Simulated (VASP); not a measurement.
# CsLi15O8 (a cell with a defect) in VASP: a series of runs, part 2 of 3

VASP 6.6.1. Earlier steps stand in the parts before.

## (3) Electric field gradients, PBE, collinear spin, typed start (O vacancy, charge +1, host positions)

File INCAR:

```
ALGO = Normal ; EDIFF = 1E-8
ENCUT = 520 ; GGA = PE
ISIF = 2 ; ISMEAR = -1
ISPIN = 2 ; LASPH = True
LCHARG = False ; LEFG = True
LORBIT = 11 ; LREAL = Auto
LWAVE = False ; MAGMOM = 0 0 0 0.5 0 0.5 0.5 0.5 0.5 0.5 0.5 0 0.5 0 0 0 0 0 0 0 0 0 0
NBANDS = 66 ; NELECT = 89.0
NELM = 150 ; PREC = Accurate
SIGMA = 0.01
```

File KPOINTS:

```
k-points
0
Gamma
  4 4 4
```

File POSCAR:

```
Li16O7
1.0
    0.0000000000      4.6537087638      4.6537087638
    4.6537087638      0.0000000000      4.6537087638
    4.6537087638      4.6537087638      0.0000000000
Li O
16 7
Direct
    0.3750000000      0.3750000000      0.3750000000
    0.3750000000      0.3750000000      0.8750000000
    0.3750000000      0.8750000000      0.3750000000
    0.3750000000      0.8750000000      0.8750000000
    0.8750000000      0.3750000000      0.3750000000
    0.8750000000      0.3750000000      0.8750000000
    0.8750000000      0.8750000000      0.3750000000
    0.8750000000      0.8750000000      0.8750000000
    0.1250000000      0.1250000000      0.1250000000
    0.1250000000      0.1250000000      0.6250000000
    0.1250000000      0.6250000000      0.1250000000
    0.1250000000      0.6250000000      0.6250000000
    0.6250000000      0.1250000000      0.1250000000
    0.6250000000      0.1250000000      0.6250000000
    0.6250000000      0.6250000000      0.1250000000
    0.6250000000      0.6250000000      0.6250000000
    0.0000000000      0.0000000000      0.5000000000
    0.0000000000      0.5000000000      0.0000000000
    0.0000000000      0.5000000000      0.5000000000
    0.5000000000      0.0000000000      0.0000000000
    0.5000000000      0.0000000000      0.5000000000
    0.5000000000      0.5000000000      0.0000000000
    0.5000000000      0.5000000000      0.5000000000
```

Potentials or basis: VASP PAW PBE potentials, release 64 (Li_sv, O).

Started as:

```console
$ cat potpaw_PBE.64/Li_sv/POTCAR potpaw_PBE.64/O/POTCAR > POTCAR
$ mpirun -np 1 vasp_std > vasp.out
```

OUTCAR:

```text
EDIFF = 1E-8
   ENCUT = 520
   GGA = PE
   ISIF = 2
   ISMEAR = -1
   ISPIN = 2
   LASPH = True
   LORBIT = 11
   LREAL = Auto
   NELECT = 89.0
   NELM = 150
   PREC = Accurate

 ion  position               nearest neighbor table
   1  0.375  0.375  0.375-  19 2.02  21 2.02  22 2.02  23 2.02  14 2.33  15 2.33  10 2.33  11 2.33
                            12 2.33  13 2.33
   2  0.375  0.375  0.875-  18 2.02  20 2.02  22 2.02  23 2.02  14 2.33  16 2.33   9 2.33  11 2.33
                            12 2.33  13 2.33
   3  0.375  0.875  0.375-  17 2.02  20 2.02  21 2.02  23 2.02  15 2.33  16 2.33   9 2.33  10 2.33
                            12 2.33  13 2.33
   4  0.375  0.875  0.875-  20 2.02  21 2.02  22 2.02  14 2.33  15 2.33  16 2.33   9 2.33  10 2.33
                            11 2.33
   5  0.875  0.375  0.375-  17 2.02  18 2.02  19 2.02  23 2.02  15 2.33  16 2.33   9 2.33  10 2.33
                            11 2.33  14 2.33
   6  0.875  0.375  0.875-  18 2.02  19 2.02  22 2.02  13 2.33  15 2.33  16 2.33   9 2.33  10 2.33
                            12 2.33
   7  0.875  0.875  0.375-  17 2.02  19 2.02  21 2.02  13 2.33  14 2.33  16 2.33   9 2.33  11 2.33
                            12 2.33
   8  0.875  0.875  0.875-  17 2.02  18 2.02  20 2.02  13 2.33  14 2.33  15 2.33  10 2.33  11 2.33
                            12 2.33
   9  0.125  0.125  0.125-  17 2.02  18 2.02  20 2.02   5 2.33   6 2.33   7 2.33   2 2.33   3 2.33
[... 25 lines left out ...]
  22  0.500  0.500  0.000-   1 2.02   2 2.02   4 2.02   6 2.02  11 2.02  13 2.02  15 2.02  16 2.02

  23  0.500  0.500  0.500-   1 2.02   2 2.02   3 2.02   5 2.02  12 2.02  14 2.02  15 2.02  16 2.02

  LATTYP: Found a face centered cubic cell.
 ALAT       =     9.3074175276

  Lattice vectors:

 A1 = (   0.0000000000,   4.6537087638,   4.6537087638)
 A2 = (   4.6537087638,   0.0000000000,   4.6537087638)
 A3 = (   4.6537087638,   4.6537087638,   0.0000000000)

Analysis of symmetry for initial positions (statically):
=====================================================================
 Subroutine PRICEL returns:
 Original cell was already a primitive cell.

[... 1214 lines left out ...]
  ---------------------------------------------------
  free  energy   TOTEN  =      -106.1721082814 eV

  energy  without entropy=     -106.1721082814  energy(sigma->0) =     -106.17210828

 Electric field gradients (V/A^2)
---------------------------------------------------------------------
 ion       V_xx      V_yy      V_zz      V_xy      V_xz      V_yz
---------------------------------------------------------------------
   1      -0.000     0.000     0.000    -0.137    -0.137    -0.137
   2       0.000     0.000    -0.000    -0.137     0.144     0.144
   3       0.000    -0.000     0.000     0.144    -0.137     0.144
   4       0.000    -0.000    -0.000    -0.941    -0.941     0.948
   5      -0.000     0.000     0.000     0.144     0.144    -0.137
   6      -0.000     0.000    -0.000    -0.941     0.948    -0.941
[... 15 lines left out ...]
  22       6.057     6.057   -12.115   -17.616     0.001     0.001
  23      -0.000     0.000    -0.000     0.001     0.001     0.001
---------------------------------------------------------------------

 Electric field gradients after diagonalization (V/A^2)
 (convention: |V_zz| > |V_xx| > |V_yy|)
----------------------------------------------------------------------
 ion       V_xx      V_yy      V_zz     asymmetry (V_yy - V_xx)/ V_zz
----------------------------------------------------------------------
   1       0.137     0.137    -0.274       0.000
   2       0.146     0.137    -0.283       0.032
   3       0.146     0.137    -0.283       0.032
   4      -0.948    -0.939     1.888       0.005
   5       0.146     0.137    -0.283       0.032
   6      -0.948    -0.939     1.888       0.005
[... 15 lines left out ...]
  22     -12.115   -11.559    23.673       0.023
  23      -0.001    -0.001     0.001       0.000
----------------------------------------------------------------------

           NMR quadrupolar parameters

 Cq : quadrupolar parameter    Cq=e*Q*V_zz/h
 eta: asymmetry parameters     (V_yy - V_xx)/ V_zz
 Q  : nuclear electric quadrupole moment in mb (millibarn)
----------------------------------------------------------------------
 ion       Cq(MHz)       eta       Q (mb)
----------------------------------------------------------------------
   1      -0.001       0.000       1.000
   2      -0.001       0.032       1.000
   3      -0.001       0.032       1.000
   4       0.005       0.005       1.000
   5      -0.001       0.032       1.000
   6       0.005       0.005       1.000
[... 15 lines left out ...]
  22       0.057       0.023       1.000
  23       0.000       0.000       1.000
----------------------------------------------------------------------

 total charge

# of ion       s       p       d       tot
------------------------------------------
    1        2.032   0.076   0.000   2.108
    2        2.032   0.076   0.000   2.108
    3        2.032   0.076   0.000   2.108
    4        2.032   0.075   0.000   2.107
    5        2.032   0.076   0.000   2.108
    6        2.032   0.075   0.000   2.107
[... 15 lines left out ...]
   22        1.535   3.467   0.000   5.002
   23        1.534   3.472   0.000   5.007
--------------------------------------------------
tot         43.260  25.484   0.000  68.745

 magnetization (x)

# of ion       s       p       d       tot
------------------------------------------
    1       -0.000  -0.000   0.000  -0.000
    2       -0.000  -0.000   0.000  -0.000
    3       -0.000  -0.000   0.000  -0.000
    4        0.005   0.011   0.000   0.016
    5       -0.000  -0.000   0.000  -0.000
    6        0.005   0.011   0.000   0.016
[... 15 lines left out ...]
   22        0.001   0.014   0.000   0.015
   23        0.000   0.005   0.000   0.005
--------------------------------------------------
tot          0.043   0.174   0.000   0.217
```

OSZICAR:

```text
N       E                     dE             d eps       ncg     rms          rms(c)
DAV:   1     0.820749434347E+03    0.82075E+03   -0.38825E+04  2128   0.153E+03
DAV:   2     0.393413312075E+01   -0.81682E+03   -0.75279E+03  2280   0.424E+02
[... 13 lines left out ...]
DAV:  16    -0.106172108156E+03   -0.17143E-05   -0.22738E-06  2960   0.664E-03    0.155E-03
DAV:  17    -0.106172108353E+03   -0.19699E-06   -0.33870E-07  3192   0.228E-03    0.968E-04
DAV:  18    -0.106172108342E+03    0.11244E-07   -0.26752E-08  2392   0.822E-04    0.590E-04
DAV:  19    -0.106172108321E+03    0.20730E-07   -0.14243E-08  2064   0.606E-04    0.199E-04
DAV:  20    -0.106172108291E+03    0.30094E-07   -0.47808E-09  1720   0.331E-04    0.440E-05
DAV:  21    -0.106172108281E+03    0.93287E-08   -0.22000E-09  1536   0.208E-04
   1 F= -.10617211E+03 E0= -.10617211E+03  d E =-.475494E-13  mag=     1.0000
```

It took 13 min on 1 thread of Intel Xeon Platinum 8259CL at 2.50GHz (Skylake/Cascade Lake), shared host; peak memory 0.49 GiB.

What came out:

| Quantity | Value |
| --- | --- |
| Free energy | -106.1721 eV |
| Largest force | 1.305 eV/Å |
| Band gap on the k mesh | 0.76 eV, indirect (least direct gap 1.41 eV) |
| Net moment | 1.00 μB per cell |
| Valence electrons inside the program's atomic spheres | Li 2.11; O 5.00, 5.01 |

Forces in eV/Å, atoms in the order of the input:
```
Li   0.096  0.096  0.096
Li  -0.096 -0.096  0.096
Li  -0.096  0.096 -0.096
Li  -0.754  0.754  0.754
Li   0.096 -0.096 -0.096
Li   0.754 -0.754  0.754
Li   0.754  0.754 -0.754
Li  -0.754 -0.754 -0.754
Li   0.754  0.754  0.754
Li  -0.754 -0.754  0.754
Li  -0.754  0.754 -0.754
Li  -0.096  0.096  0.096
Li   0.754 -0.754 -0.754
Li   0.096 -0.096  0.096
Li   0.096  0.096 -0.096
Li  -0.096 -0.096 -0.096
O    0.000  0.000  0.000
O    0.000  0.000  0.000
O    0.000  0.000  0.000
O    0.000  0.000  0.000
O    0.000  0.000  0.000
O    0.000  0.000  0.000
O    0.000  0.000  0.000
```

Electric field gradients, principal values (V/Å²):
```tsv
atom	Vxx	Vyy	Vzz
1 Li	0.137	0.137	-0.274
2 Li	0.137	0.146	-0.283
3 Li	0.137	0.146	-0.283
4 Li	-0.939	-0.948	1.888
5 Li	0.137	0.146	-0.283
6 Li	-0.939	-0.948	1.888
7 Li	-0.939	-0.948	1.888
8 Li	-0.948	-0.948	1.897
9 Li	-0.948	-0.948	1.897
10 Li	-0.939	-0.948	1.888
11 Li	-0.939	-0.948	1.888
12 Li	0.137	0.146	-0.283
13 Li	-0.939	-0.948	1.888
14 Li	0.137	0.146	-0.283
15 Li	0.137	0.146	-0.283
16 Li	0.137	0.137	-0.274
17 O	-11.559	-12.115	23.673
18 O	-11.559	-12.115	23.673
19 O	-11.559	-12.115	23.673
20 O	-11.559	-12.115	23.673
21 O	-11.559	-12.115	23.673
22 O	-11.559	-12.115	23.673
23 O	-0.001	-0.001	0.001
```

Caveat: the cell carries a net charge on a neutralising background, which shifts energy and pressure; the cell is charged against a uniform background, so pressure and absolute levels hang on convention.

## (4) Electric field gradients, PBE

File INCAR:

```
SYSTEM = BaLi15O8
  PREC = Accurate
  ENCUT = 520
  EDIFF = 1E-8
  ISMEAR = -1
  SIGMA = 0.01
  LREAL = Auto
  LASPH = .TRUE.
  NELM = 60
  ALGO = Normal
  ISIF = 2
  LWAVE = .FALSE.
  LCHARG = .FALSE.
  GGA = PE
  LEFG = .TRUE.
  NELECT = 102.0
  NBANDS = 70
```

File KPOINTS:

```
regular mesh
0
G
  4 4 4
  0 0 0
```

Changes to POSCAR since step 3:

```diff
@@ -1,2 +1,2 @@
-Li16O7
+BaLi15O8
 1.0
@@ -5,4 +5,4 @@
     4.6537087638      4.6537087638      0.0000000000
-Li O
-16 7
+Ba Li O
+1 15 8
 Direct
@@ -24,2 +24,3 @@
     0.6250000000      0.6250000000      0.6250000000
+    0.0000000000      0.0000000000      0.0000000000
     0.0000000000      0.0000000000      0.5000000000
```

Potentials or basis: VASP PAW PBE potentials, release 64 (Ba_sv, Li_sv, O).

Started as:

```console
$ cat potpaw_PBE.64/Ba_sv/POTCAR potpaw_PBE.64/Li_sv/POTCAR potpaw_PBE.64/O/POTCAR > POTCAR
$ mpirun -np 1 vasp_std > vasp.out
```

OUTCAR:

```text
SYSTEM = BaLi15O8
   PREC = Accurate
   ENCUT = 520
   EDIFF = 1E-8
   ISMEAR = -1
   LREAL = Auto
   LASPH = .TRUE.
   NELM = 60
   ISIF = 2
   GGA = PE
   NELECT = 102.0

 ion  position               nearest neighbor table
   1  0.375  0.375  0.375-  20 2.02  22 2.02  23 2.02  24 2.02  14 2.33  15 2.33  10 2.33  11 2.33
                            12 2.33  13 2.33   3 3.29   5 3.29   2 3.29   2 3.29   4 3.29   6 3.29
   2  0.375  0.375  0.875-  19 2.02  21 2.02  23 2.02  24 2.02  14 2.33  16 2.33   9 2.33  11 2.33
                            12 2.33  13 2.33   1 3.29   1 3.29
   3  0.375  0.875  0.375-  18 2.02  21 2.02  22 2.02  24 2.02  15 2.33  16 2.33   9 2.33  10 2.33
                            12 2.33  13 2.33   1 3.29   1 3.29
   4  0.375  0.875  0.875-  17 2.02  21 2.02  22 2.02  23 2.02  15 2.33  16 2.33   9 2.33  10 2.33
                            11 2.33  14 2.33   1 3.29   1 3.29
   5  0.875  0.375  0.375-  18 2.02  19 2.02  20 2.02  24 2.02  15 2.33  16 2.33   9 2.33  10 2.33
                            11 2.33  14 2.33   1 3.29   1 3.29
   6  0.875  0.375  0.875-  17 2.02  19 2.02  20 2.02  23 2.02  15 2.33  16 2.33   9 2.33  10 2.33
                            12 2.33  13 2.33   1 3.29   1 3.29
   7  0.875  0.875  0.375-  17 2.02  18 2.02  20 2.02  22 2.02  14 2.33  16 2.33   9 2.33  11 2.33
                            12 2.33  13 2.33   1 3.29   1 3.29
   8  0.875  0.875  0.875-  17 2.02  18 2.02  19 2.02  21 2.02  14 2.33  15 2.33  10 2.33  11 2.33
                            12 2.33  13 2.33
   9  0.125  0.125  0.125-  17 2.02  18 2.02  19 2.02  21 2.02   6 2.33   7 2.33   2 2.33   3 2.33
                             4 2.33   5 2.33
  10  0.125  0.125  0.625-  17 2.02  18 2.02  20 2.02  22 2.02   6 2.33   8 2.33   1 2.33   3 2.33
[... 25 lines left out ...]
  23  0.500  0.500  0.000-   1 2.02   2 2.02   4 2.02   6 2.02  11 2.02  13 2.02  15 2.02  16 2.02

  24  0.500  0.500  0.500-   1 2.02   2 2.02   3 2.02   5 2.02  12 2.02  14 2.02  15 2.02  16 2.02

  LATTYP: Found a face centered cubic cell.
 ALAT       =     9.3074175276

  Lattice vectors:

 A1 = (   0.0000000000,   4.6537087638,   4.6537087638)
 A2 = (   4.6537087638,   0.0000000000,   4.6537087638)
[... 760 lines left out ...]

 POSITION                                       TOTAL-FORCE (eV/Angst)
 -----------------------------------------------------------------------------------
      3.49028      3.49028      3.49028        -0.000000     -0.000000     -0.000000
      5.81714      5.81714      3.49028        -0.000000     -0.000000     -0.058606
      5.81714      3.49028      5.81714        -0.000000     -0.058606     -0.000000
      8.14399      5.81714      5.81714         0.058606     -0.000000     -0.000000
      3.49028      5.81714      5.81714        -0.058606     -0.000000     -0.000000
      5.81714      8.14399      5.81714        -0.000000      0.058606     -0.000000
[... 16 lines left out ...]
      2.32685      2.32685      4.65371        -5.435050     -5.435050      5.435050
      4.65371      4.65371      4.65371         5.435050      5.435050      5.435050
 -----------------------------------------------------------------------------------
    total drift:                               -0.000001     -0.000001     -0.000001

  FREE ENERGIE OF THE ION-ELECTRON SYSTEM (eV)
  ---------------------------------------------------
  free  energy   TOTEN  =      -107.6655321610 eV

  energy  without entropy=     -107.6655321610  energy(sigma->0) =     -107.66553216

 Electric field gradients (V/A^2)
---------------------------------------------------------------------
 ion       V_xx      V_yy      V_zz      V_xy      V_xz      V_yz
---------------------------------------------------------------------
   1       0.000     0.000     0.000     0.002     0.002     0.002
   2       0.245     0.245    -0.491     0.645     0.003     0.003
   3       0.245    -0.491     0.245     0.003     0.645     0.003
   4      -0.492     0.246     0.246     0.003     0.003    -0.638
   5      -0.491     0.245     0.245     0.003     0.003     0.645
   6       0.246    -0.492     0.246     0.003    -0.638     0.003
[... 16 lines left out ...]
  23       0.000     0.000    -0.000   -16.345    16.346    16.346
  24      -0.000    -0.000     0.000   -16.345   -16.345   -16.345
---------------------------------------------------------------------

 Electric field gradients after diagonalization (V/A^2)
 (convention: |V_zz| > |V_xx| > |V_yy|)
----------------------------------------------------------------------
 ion       V_xx      V_yy      V_zz     asymmetry (V_yy - V_xx)/ V_zz
----------------------------------------------------------------------
   1      -0.002    -0.002     0.003       0.000
   2      -0.491    -0.400     0.890       0.103
   3      -0.491    -0.400     0.890       0.103
   4      -0.492    -0.392     0.884       0.113
   5      -0.491    -0.400     0.890       0.103
   6      -0.492    -0.392     0.884       0.113
[... 16 lines left out ...]
  23      16.346    16.345   -32.691       0.000
  24      16.345    16.345   -32.690       0.000
----------------------------------------------------------------------

           NMR quadrupolar parameters

 Cq : quadrupolar parameter    Cq=e*Q*V_zz/h
 eta: asymmetry parameters     (V_yy - V_xx)/ V_zz
 Q  : nuclear electric quadrupole moment in mb (millibarn)
----------------------------------------------------------------------
 ion       Cq(MHz)       eta       Q (mb)
----------------------------------------------------------------------
   1       0.000       0.000       1.000
   2       0.002       0.103       1.000
   3       0.002       0.103       1.000
   4       0.002       0.113       1.000
   5       0.002       0.103       1.000
   6       0.002       0.113       1.000
[... 16 lines left out ...]
  23      -0.079       0.000       1.000
  24      -0.079       0.000       1.000
----------------------------------------------------------------------
```

OSZICAR:

```text
N       E                     dE             d eps       ncg     rms          rms(c)
DAV:   1     0.995071338462E+03    0.99507E+03   -0.46404E+04  1120   0.165E+03
DAV:   2     0.684592086943E+01   -0.98823E+03   -0.92025E+03  1272   0.456E+02
DAV:   3    -0.107068764485E+03   -0.11391E+03   -0.11293E+03  1580   0.134E+02
[... 10 lines left out ...]
DAV:  14    -0.107665529641E+03   -0.11454E-04   -0.49298E-05  1544   0.245E-02    0.152E-02
DAV:  15    -0.107665531102E+03   -0.14611E-05   -0.19804E-05  1600   0.154E-02    0.196E-03
DAV:  16    -0.107665531639E+03   -0.53648E-06   -0.14374E-06  1712   0.442E-03    0.114E-03
DAV:  17    -0.107665532030E+03   -0.39091E-06   -0.11093E-07  1520   0.111E-03    0.460E-04
DAV:  18    -0.107665532164E+03   -0.13453E-06   -0.22714E-08  1168   0.601E-04    0.875E-05
DAV:  19    -0.107665532161E+03    0.33060E-08   -0.27978E-09   824   0.234E-04
   1 F= -.10766553E+03 E0= -.10766553E+03  d E =-.269177E-13
```

stdout:

```text
POSCAR found type information on POSCAR BaLiO
 POSCAR found :  3 types and      24 ions
 scaLAPACK will be used
 LDA part: xc-table for (Slater+PW92), standard interpolation
 POSCAR, INCAR and KPOINTS ok, starting setup
 FFT: planning ... GRIDC
 FFT: planning ... GRID_SOFT
 FFT: planning ... GRID
 WAVECAR not read
 entering main loop
 the old and the new charge density differ
 old charge density:   103.00000 new  101.99999
    0.454E+01
ion   1

ion   2

ion   3

ion   4

ion   5

ion   6

ion   7

ion   8

ion   9

ion  10

ion  11

ion  12

ion  13

ion  14

ion  15

ion  16

ion  17

ion  18

ion  19

ion  20

ion  21

ion  22

ion  23

ion  24
```

It took 9.5 min on 1 thread of Intel Xeon Platinum 8375C at 2.90GHz (Ice Lake), shared host; peak memory 0.38 GiB.

Results:

- Free energy: -107.6655 eV
- Largest force: 9.414 eV/Å
- Band gap on the k mesh: 4.22 eV, indirect (least direct gap 4.75 eV)

Forces in eV/Å, atoms in the order of the input:
```
Ba   0.000  0.000  0.000
Li   0.000  0.000 -0.059
Li   0.000 -0.059  0.000
Li   0.059  0.000  0.000
Li  -0.059  0.000  0.000
Li   0.000  0.059  0.000
Li   0.000  0.000  0.059
Li   0.000  0.000  0.000
Li   0.000  0.000  0.000
Li   0.000  0.000 -1.854
Li   0.000 -1.854  0.000
Li   1.854  0.000  0.000
Li  -1.854  0.000  0.000
Li   0.000  1.854  0.000
Li   0.000  0.000  1.854
Li   0.000  0.000  0.000
O    0.054  0.054  0.054
O   -0.054 -0.054  0.054
O   -0.054  0.054 -0.054
O    5.435 -5.435 -5.435
O    0.054 -0.054 -0.054
O   -5.435  5.435 -5.435
O   -5.435 -5.435  5.435
O    5.435  5.435  5.435
```

Electric field gradients, principal values (V/Å²):
```tsv
atom	Vxx	Vyy	Vzz
1 Ba	-0.002	-0.002	0.003
2 Li	-0.400	-0.491	0.890
3 Li	-0.400	-0.491	0.890
4 Li	-0.392	-0.492	0.884
5 Li	-0.400	-0.491	0.890
6 Li	-0.392	-0.492	0.884
7 Li	-0.392	-0.492	0.884
8 Li	-0.003	-0.003	0.007
9 Li	-0.003	-0.003	0.007
10 Li	-0.894	-1.320	2.214
11 Li	-0.894	-1.320	2.214
12 Li	-0.887	-1.327	2.214
13 Li	-0.894	-1.320	2.214
14 Li	-0.887	-1.327	2.214
15 Li	-0.887	-1.327	2.214
16 Li	-0.003	-0.003	0.007
17 O	3.169	3.169	-6.338
18 O	3.169	3.170	-6.339
19 O	3.169	3.170	-6.339
20 O	16.345	16.346	-32.691
21 O	3.169	3.170	-6.339
22 O	16.345	16.346	-32.691
23 O	16.345	16.346	-32.691
24 O	16.345	16.345	-32.690
```

Caveat: the cell carries a net charge on a neutralising background, which shifts energy and pressure; the cell is charged against a uniform background, so pressure and absolute levels hang on convention; spin-orbit coupling is left out, which moves the levels of the heavy elements.

[end of part 2 of 3]
